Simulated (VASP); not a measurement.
**SiO2 in VASP: convergence with EDIFF**

Input of the first run (EDIFF 1e-08); the others differ in this setting and in those tied to it:

INCAR

```
PREC     = Accurate       # precision mode
ENCUT    = 400            # plane-wave cutoff, eV
EDIFF    = 1E-8           # SCF threshold, eV
ISMEAR   = 0              # smearing method
SIGMA    = 0.02           # smearing width, eV
LREAL    = False          # projectors in reciprocal space
LASPH    = True           # aspherical terms in the spheres
NELM     = 100            # most SCF steps
ALGO     = Normal         # electronic algorithm
ISIF     = 2              # what is computed and relaxed
LWAVE    = False          # write WAVECAR
LCHARG   = False          # write CHGCAR
METAGGA  = R2SCAN         # meta-GGA
LMIXTAU  = True
```

Contents of KPOINTS:

```
regular mesh
0
Gamma
  5 5 4
```

Contents of POSCAR:

```
SiO2
1.0
    4.9149661767      0.0000000000      0.0000000000
   -2.4574830884      4.2564855678      0.0000000000
    0.0000000000      0.0000000000      5.4313011400
Si O
3 6
Direct
    0.4722680000     -0.0001010000      0.3292140000
   -0.0004190000      0.4674930000      0.6646050000
    0.5335580000      0.5333390000      0.0020250000
    0.8604150000      0.5916590000      0.8790150000
    0.7280100000      0.1418830000      0.5498170000
    0.4118760000      0.2701600000      0.2131190000
    0.1416930000      0.7239320000      0.4538840000
    0.5870670000      0.8580630000      0.1144770000
    0.2705390000      0.4133100000      0.7834470000
```

Potentials or basis: VASP PAW PBE potentials, release 64 (Si, O_s).

Command:

```console
$ cat potpaw_PBE.64/Si/POTCAR potpaw_PBE.64/O_s/POTCAR > POTCAR
$ mpirun -np 1 vasp_std > vasp.out
```

The cell isn't the ideal one: atoms moved at random, drawn with an rms of 0.02 Å.

The cell comes from a database or a generator and needn't be the stable form of this composition.

Hardware: 1 thread of Intel(R) Xeon(R) Platinum 8488C (Sapphire Rapids), with other jobs on the host.

| EDIFF | energy less the tightest run, at zero smearing (meV/atom) | SCF cycles | CPU time (s) | peak memory (GiB) |
| --- | --- | --- | --- | --- |
| 1e-08 | 0.00 | 31 | 370 | 0.22 |
| 1e-07 | 0.00 | 29 | 340 | 0.22 |
| 1e-06 | 0.00 | 25 | 290 | 0.23 |
| 1e-05 | 0.00 | 23 | 270 | 0.22 |

The tightest run that finished is the yardstick and may itself not be fully converged.
